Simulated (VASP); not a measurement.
# Si (Immm) in VASP: a series of runs

Runs on Si. Level: PBE. Tasks: single point.

Program: VASP 6.6.1. These are calculated values, not measurements. Logs are shortened: lines on timing, memory, paths and dates and some standing lists are left out, and cuts for length are marked.

## 1. The cell of the first run

Symmetry: Immm, No. 71, orthorhombic system. Conventional cell: a = 3.861 Å, b = 6.625 Å, c = 6.758 Å, α = 90.00°, β = 90.00°, γ = 90.00°. Within 3.1 Å of Si (site symmetry m) lie 4 Si at 2.36 to 2.41 Å.

## 2. Single point, PBE (strain -0.0100 x Voigt [1, -1, 0, 0, 0, 0])

INCAR

```
PREC = Accurate
ENCUT = 520
EDIFF = 1E-7
ISMEAR = 0
SIGMA = 0.05
LREAL = False
LASPH = True
NELM = 80
ALGO = Normal
ISIF = 2
LWAVE = False
LCHARG = False
GGA = PE
NBANDS = 16
```

KPOINTS

```
Automatic mesh
0
Gamma
  10 10 10
```

POSCAR

```
Si
1.0
   -3.3123065324      3.3792218158      1.9305129928
    3.3123065324     -3.3792218158      1.9305129928
    3.3123065324      3.3792218158     -1.9305129928
Si
4
Direct
    0.1786098831      0.1786098831      0.3572197663
    0.8213901169      0.8213901169      0.6427802337
    0.1786098831      0.8213901169      0.0000000000
    0.8213901169      0.1786098831      0.0000000000
```

Potentials or basis: VASP PAW PBE potentials, release 64 (Si).

Launch:

```console
$ cat potpaw_PBE.64/Si/POTCAR > POTCAR
$ mpirun -np 1 vasp_std > vasp.out
```

OUTCAR:

```text
PREC = Accurate
   ENCUT = 520
   EDIFF = 1E-7
   ISMEAR = 0
   LREAL = False
   LASPH = True
   NELM = 80
   ISIF = 2
   GGA = PE

 ion  position               nearest neighbor table
   1  0.179  0.179  0.357-   2 2.36   2 2.36   3 2.37   4 2.41
   2  0.821  0.821  0.643-   1 2.36   1 2.36   4 2.37   3 2.41
   3  0.179  0.821  0.000-   4 2.36   4 2.36   1 2.37   2 2.41
   4  0.821  0.179  0.000-   3 2.36   3 2.36   2 2.37   1 2.41

  LATTYP: Found a body centered orthorhombic cell.
 ALAT       =     3.8610259856
 B/A-ratio  =     1.7157649520
 C/A-ratio  =     1.7504268702

  Lattice vectors:

 A1 = (   3.3123065324,  -3.3792218158,   1.9305129928)
 A2 = (  -3.3123065324,  -3.3792218158,  -1.9305129928)
 A3 = (   3.3123065324,   3.3792218158,  -1.9305129928)

Analysis of symmetry for initial positions (statically):
=====================================================================
 Subroutine PRICEL returns:
 Original cell was already a primitive cell.

 Routine SETGRP: Setting up the symmetry group for a
 body centered orthorhombic supercell.

 Subroutine GETGRP returns: Found  8 space group operations
 (whereof  8 operations were pure point group operations)
 out of a pool of  8 trial point group operations.

The static configuration has the point symmetry D_2h.

Analysis of symmetry for dynamics (positions and initial velocities):
=====================================================================
 Subroutine PRICEL returns:
 Original cell was already a primitive cell.

 Routine SETGRP: Setting up the symmetry group for a
 body centered orthorhombic supercell.

 Subroutine GETGRP returns: Found  8 space group operations
 (whereof  8 operations were pure point group operations)
 out of a pool of  8 trial point group operations.

The dynamic configuration has the point symmetry D_2h.

 Subroutine INISYM returns: Found  8 space group operations
 (whereof  8 operations are pure point group operations),
 and found     1 'primitive' translations

----------------------------------------------------------------------------------------

                                     Primitive cell

  volume of cell :      86.4331

  direct lattice vectors                    reciprocal lattice vectors
    -3.312306532  3.379221816  1.930512993     0.000000000  0.147963060  0.258998516
     3.312306532 -3.379221816  1.930512993     0.150952213  0.000000000  0.258998516
     3.312306532  3.379221816 -1.930512993     0.150952213  0.147963060  0.000000000

  length of vectors
     5.110518081  5.110518081  5.110518081     0.298283922  0.299777921  0.211375584

  position of ions in fractional coordinates (direct lattice)
     0.178609883  0.178609883  0.357219766
     0.821390117  0.821390117  0.642780234
     0.178609883  0.821390117  0.000000000
     0.821390117  0.178609883  0.000000000

  ion indices of the primitive-cell ions
   primitive index   ion index
                 1           1
                 2           2
                 3           3
                 4           4

----------------------------------------------------------------------------------------

 KPOINTS: Automatic mesh

Automatic generation of k-mesh.
 Grid dimensions read from file:
 generate k-points for:   10   10   10

 Generating k-lattice:

  Cartesian coordinates                     Fractional coordinates (reciprocal lattice)
     0.000000000  0.014796306  0.025899852     0.100000000  0.000000000  0.000000000
     0.015095221  0.000000000  0.025899852    -0.000000000  0.100000000  0.000000000
     0.015095221  0.014796306  0.000000000    -0.000000000  0.000000000  0.100000000

  Length of vectors
     0.029828392  0.029977792  0.021137558

  Shift w.r.t. Gamma in fractional coordinates (k-lattice)
     0.000000000  0.000000000  0.000000000

 Subroutine IBZKPT returns following result:
 ===========================================

 Found    171 irreducible k-points:

 Following reciprocal coordinates:
            Coordinates               Weight
  0.000000  0.000000  0.000000      1.000000
  0.100000 -0.000000  0.000000      4.000000
  0.200000 -0.000000  0.000000      4.000000
  0.300000  0.000000  0.000000      4.000000
  0.400000  0.000000  0.000000      4.000000
  0.500000  0.000000  0.000000      2.000000
[... 16 lines left out ...]
 -0.400000  0.200000  0.000000      8.000000
 -0.300000  0.200000  0.000000      8.000000
 [... further k-points ...]
   k-points           NKPTS =    171   k-points in BZ     NKDIM =    171   number of bands    NBANDS=     16
   number of dos      NEDOS =    301   number of ions     NIONS =      4
   total plane-waves  NPLWV =  64000
   dimension x,y,z NGX =    40 NGY =   40 NGZ =   40
   dimension x,y,z NGXF=    80 NGYF=   80 NGZF=   80
   ions per type =               4
   NGX,Y,Z   is equivalent  to a cutoff of  13.01, 13.01, 13.01 a.u.
   NGXF,Y,Z  is equivalent  to a cutoff of  26.02, 26.02, 26.02 a.u.
 SYSTEM =  unknown system
   PREC   = accura    normal or accurate (medium, high low for compatibility)
   ISTART =      0    job   : 0-new  1-cont  2-samecut
   ICHARG =      2    charge: 1-file 2-atom 10-const
   ISPIN  =      1    spin polarized calculation?
   LNONCOLLINEAR =      F non collinear calculations
   LSORBIT =      F    spin-orbit coupling
   LASPH  =      T    aspherical Exc in radial PAW
   ENCUT  =  520.0 eV  38.22 Ry    6.18 a.u.   9.50  9.50  9.50*2*pi/ulx,y,z
   NELM   =     80;   NELMIN=  2; NELMDL= -5     # of ELM steps
   EDIFF  = 0.1E-06   stopping-criterion for ELM
   LREAL  =      F    real-space projection
   EDIFFG = 0.1E-05   stopping-criterion for IOM
   NSW    =      0    number of steps for IOM
   IBRION =     -1    ionic relax: 0-MD 1-quasi-New 2-CG
   NFREE  =      0    steps in history (QN), initial steepest desc. (CG)
   ISIF   =      2    stress and relaxation
   ISYM   =      2    0-nonsym 1-usesym 2-fastsym
   POTIM  = 0.5000    time-step for ionic-motion
   TEBEG  =    0.0;   TEEND  =   0.0 temperature during run
   PSTRESS=    0.0 pullay stress
   NELECT =      16.0000    total number of electrons
   NUPDOWN=      -1.0000    fix difference up-down
   EMIN   =  10.00;   EMAX   =-10.00  energy-range for DOS
   EFERMI =   0.00;   METHOD = LEGACY
   ISMEAR =     0;   SIGMA  =   0.05  broadening in eV -4-tet -1-fermi 0-gaus
   EFERMI_NEDOS =   21; number of points for ismear=-14 and -15
   IALGO  =     38    algorithm
   IMIX   =      4    mixing-type and parameters
     AMIX     =   0.40;   BMIX     =  1.00
     AMIX_MAG =   1.60;   BMIX_MAG =  1.00
  volume/ion in A,a.u.               =      21.61       145.82
  Fermi-wavevector in a.u.,A,eV,Ry     =   0.933014  1.763141 11.844078  0.870515
  Thomas-Fermi vector in A             =   2.059672
   LORBIT       =      0    0 simple, 1 ext, 2 COOP (PROOUT), +10 PAW based schemes
   GGA     = PE    functional components
   LHFCALC =     F    Hartree Fock is set to
   AEXX    =    0.0000 exact exchange contribution
   IVDW    =     0    specifies the selected vdW correction
   LEPSILON=     F    determine dielectric tensor
   LRPA    =     F    only Hartree local field effects (RPA)
 non-spin polarized calculation
 Gauss-broadening in eV      SIGMA  =   0.05
  energy-cutoff  :      520.00
  volume of cell :       86.43
 maximum number of plane-waves:      2347
 NGX is ok and might be reduce to    40
   NGX = 19   NGY = 19   NGZ = 19

 number of electron      16.0000000 magnetization

 Free energy of the ion-electron system (eV)
  ---------------------------------------------------
  ext. energy  EPLUGINS =         0.00000000
  ---------------------------------------------------
  free energy    TOTEN  =       -21.28569502 eV

  energy without entropy =      -21.28569502  energy(sigma->0) =      -21.28569502

 E-fermi :   5.4976     XC(G=0):  -9.0192

 val. band max:        5.3271486948   @ k =   0.5000   0.5000   0.5000
 cond. band min:       5.6790749955   @ k =  -0.2000  -0.1000   0.1000
 fundamental gap:      0.3519263007
 Fermi energy:         5.4975873316

 k-point     1 :       0.0000    0.0000    0.0000
  band No.  band energies     occupation
      1      -6.6464      2.00000
      2      -2.4957      2.00000
      3      -0.3564      2.00000
      4      -0.1327      2.00000
      5       1.5876      2.00000
      6       3.7703      2.00000
[... 8 lines left out ...]
     15      10.8036      0.00000
     16      12.2094      0.00000

 k-point     2 :       0.1000   -0.0000    0.0000
  band No.  band energies     occupation
      1      -6.5380      2.00000
      2      -2.5080      2.00000
      3      -0.4890      2.00000
      4       0.0112      2.00000
      5       1.6670      2.00000
      6       3.1675      2.00000
[... 8 lines left out ...]
     15      10.3351      0.00000
     16      12.7673      0.00000

 k-point     3 :       0.2000   -0.0000    0.0000
  band No.  band energies     occupation
      1      -6.2183      2.00000
      2      -2.4977      2.00000
      3      -0.8851      2.00000
      4       0.2413      2.00000
      5       1.7826      2.00000
      6       2.1565      2.00000
[... 8 lines left out ...]
     15      10.4505      0.00000
     16      12.0258      0.00000

 k-point     4 :       0.3000    0.0000    0.0000
  band No.  band energies     occupation
      1      -5.7104      2.00000
      2      -2.3955      2.00000
      3      -1.5755      2.00000
      4       0.0415      2.00000
      5       1.3767      2.00000
      6       1.8727      2.00000
[... 8 lines left out ...]
     15      11.5723      0.00000
     16      11.9636      0.00000

 k-point     5 :       0.4000    0.0000    0.0000
  band No.  band energies     occupation
      1      -5.0915      2.00000
      2      -2.4256      2.00000
      3      -2.1990      2.00000
      4      -0.4812      2.00000
      5       1.0634      2.00000
      6       1.8327      2.00000
[... 8 lines left out ...]
     15      11.3399      0.00000
     16      12.8676      0.00000

 k-point     6 :       0.5000    0.0000    0.0000
  band No.  band energies     occupation
      1      -4.7082      2.00000
      2      -2.9114      2.00000
      3      -2.0639      2.00000
      4      -0.7608      2.00000
      5       0.9893      2.00000
      6       1.8079      2.00000
[... 8 lines left out ...]
     15      10.9610      0.00000
     16      13.0239      0.00000

 k-point     7 :      -0.0000    0.1000    0.0000
  band No.  band energies     occupation
      1      -6.5366      2.00000
      2      -2.5286      2.00000
      3      -0.2851      2.00000
      4      -0.1927      2.00000
      5       1.6898      2.00000
      6       3.2614      2.00000
[... 8 lines left out ...]
     15      10.3487      0.00000
     16      12.7712      0.00000

 k-point     8 :       0.1000    0.1000    0.0000
  band No.  band energies     occupation
      1      -6.2685      2.00000
      2      -2.3701      2.00000
      3      -0.4333      2.00000
      4      -0.2520      2.00000
      5       1.6312      2.00000
      6       2.3756      2.00000
[... 8 lines left out ...]
     15      10.0313      0.00000
     16      12.6066      0.00000

 k-point     9 :       0.2000    0.1000    0.0000
  band No.  band energies     occupation
      1      -5.8064      2.00000
      2      -2.2432      2.00000
      3      -1.1019      2.00000
      4      -0.3947      2.00000
      5       1.4385      2.00000
      6       1.8928      2.00000
[... 8 lines left out ...]
     15      11.5398      0.00000
     16      11.8460      0.00000
[... 172 lines left out ...]
 k-point    19 :       0.2000    0.2000    0.0000
  band No.  band energies     occupation
      1      -5.2458      2.00000
      2      -2.2798      2.00000
      3      -1.5937      2.00000
      4      -1.0326      2.00000
      5       1.1520      2.00000
      6       2.3049      2.00000
[... 8 lines left out ...]
     15      11.8433      0.00000
     16      12.5813      0.00000

 k-point    20 :       0.3000    0.2000    0.0000
  band No.  band energies     occupation
      1      -4.7155      2.00000
      2      -2.6922      2.00000
      3      -2.3235      2.00000
      4      -0.8421      2.00000
      5       0.9397      2.00000
      6       2.5577      2.00000
[... 8 lines left out ...]
     15      12.1062      0.00000
     16      12.8221      0.00000

 k-point    21 :       0.4000    0.2000    0.0000
  band No.  band energies     occupation
      1      -4.7201      2.00000
      2      -3.1039      2.00000
      3      -2.3986      2.00000
      4      -0.3303      2.00000
      5       0.9039      2.00000
      6       2.5564      2.00000
[... 8 lines left out ...]
     15      12.2473      0.00000
     16      13.1102      0.00000

 k-point    22 :       0.5000    0.2000    0.0000
  band No.  band energies     occupation
      1      -5.2598      2.00000
      2      -3.3912      2.00000
      3      -1.7798      2.00000
      4       0.2917      2.00000
      5       1.1587      2.00000
      6       2.4598      2.00000
[... 8 lines left out ...]
     15      11.7729      0.00000
     16      12.0060      0.00000

 k-point    23 :      -0.4000    0.2000    0.0000
  band No.  band energies     occupation
      1      -5.8183      2.00000
      2      -3.5223      2.00000
      3      -1.1015      2.00000
      4       0.6719      2.00000
      5       1.8379      2.00000
      6       2.5481      2.00000
[... 8 lines left out ...]
     15      11.3049      0.00000
     16      11.5205      0.00000

 k-point    24 :      -0.3000    0.2000    0.0000
  band No.  band energies     occupation
      1      -6.2241      2.00000
      2      -3.4735      2.00000
      3      -0.5895      2.00000
      4       0.4192      2.00000
      5       2.7018      2.00000
      6       2.8874      2.00000
[... 8 lines left out ...]
     15      11.3007      0.00000
     16      11.7589      0.00000

 [... further k-points ...]
[... 5 lines left out ...]
  --------------------------------------------------------------------------------------
  -------------------------------------------------------------------------------------
  Total        0.9786868     -0.9757387     -0.0448974      0.0000000      0.0000000      0.0000000
  in kB       18.1415497    -18.0869013     -0.8322468      0.0000000      0.0000000      0.0000000
  external PRESSURE =      -0.2591995 kB  Pullay stress =       0.0000000 kB

 VOLUME and BASIS-vectors are now :
 -----------------------------------------------------------------------------
  energy-cutoff  :      520.00
  volume of cell :       86.43
      direct lattice vectors                 reciprocal lattice vectors
    -3.312306532  3.379221816  1.930512993     0.000000000  0.147963060  0.258998516
     3.312306532 -3.379221816  1.930512993     0.150952213  0.000000000  0.258998516
     3.312306532  3.379221816 -1.930512993     0.150952213  0.147963060  0.000000000

 POSITION                                       TOTAL-FORCE (eV/Angst)
 -----------------------------------------------------------------------------------
      1.18322      1.20712     -0.00000         0.158108     -0.140188     -0.000000
      2.12909      2.17210      1.93051        -0.158108      0.140188      0.000000
      2.12909     -2.17210      1.93051        -0.158108     -0.140188      0.000000
     -2.12909      2.17210      1.93051         0.158108      0.140188     -0.000000
 -----------------------------------------------------------------------------------
    total drift:                               -0.000000     -0.000000      0.000000

  FREE ENERGIE OF THE ION-ELECTRON SYSTEM (eV)
  ---------------------------------------------------
  free  energy   TOTEN  =       -21.2856950221 eV

  energy  without entropy=      -21.2856950216  energy(sigma->0) =      -21.28569502
```

It took 2.2 min on 1 thread of AMD EPYC 9R45 (Zen 5), shared host; peak memory 0.3 GiB.

What came out:

* Free energy: -21.2857 eV
* Pressure: 0.0 GPa
* Largest force: 0.211 eV/Å
* Band gap on the k mesh: 0.35 eV (least direct gap 0.39 eV)

Forces on the atoms (eV/Å):
```
Si   0.158 -0.140  0.000
Si  -0.158  0.140  0.000
Si  -0.158 -0.140  0.000
Si   0.158  0.140  0.000
```

Levels at points of the mesh, in eV from the valence-band top:
| k point | band 6 | band 7 | band 8 | band 9 | band 10 | band 11 |
| --- | --- | --- | --- | --- | --- | --- |
| (0.00, 0.00, 0.00) | -1.56 | -1.43 | -0.59 | 1.31 | 1.41 | 1.73 |
| (0.50, 0.00, 0.00) | -3.52 | -2.42 | -1.42 | 0.76 | 2.30 | 2.98 |
| (0.00, 0.50, 0.00) | -3.41 | -2.33 | -1.48 | 0.93 | 2.33 | 3.02 |
| (0.50, 0.50, 0.00) | -1.99 | -1.88 | -1.62 | 1.60 | 1.90 | 1.92 |
| (0.50, 0.50, 0.50) | -0.25 | -0.10 | 0.00 | 0.39 | 2.95 | 3.44 |

Caveat: the cell differs from its parent crystal (strain -0.0100 x Voigt [1, -1, 0, 0, 0, 0]); semilocal functionals underestimate gaps, and a narrow one can read as zero.

(Part 1 of 2 ends here.)
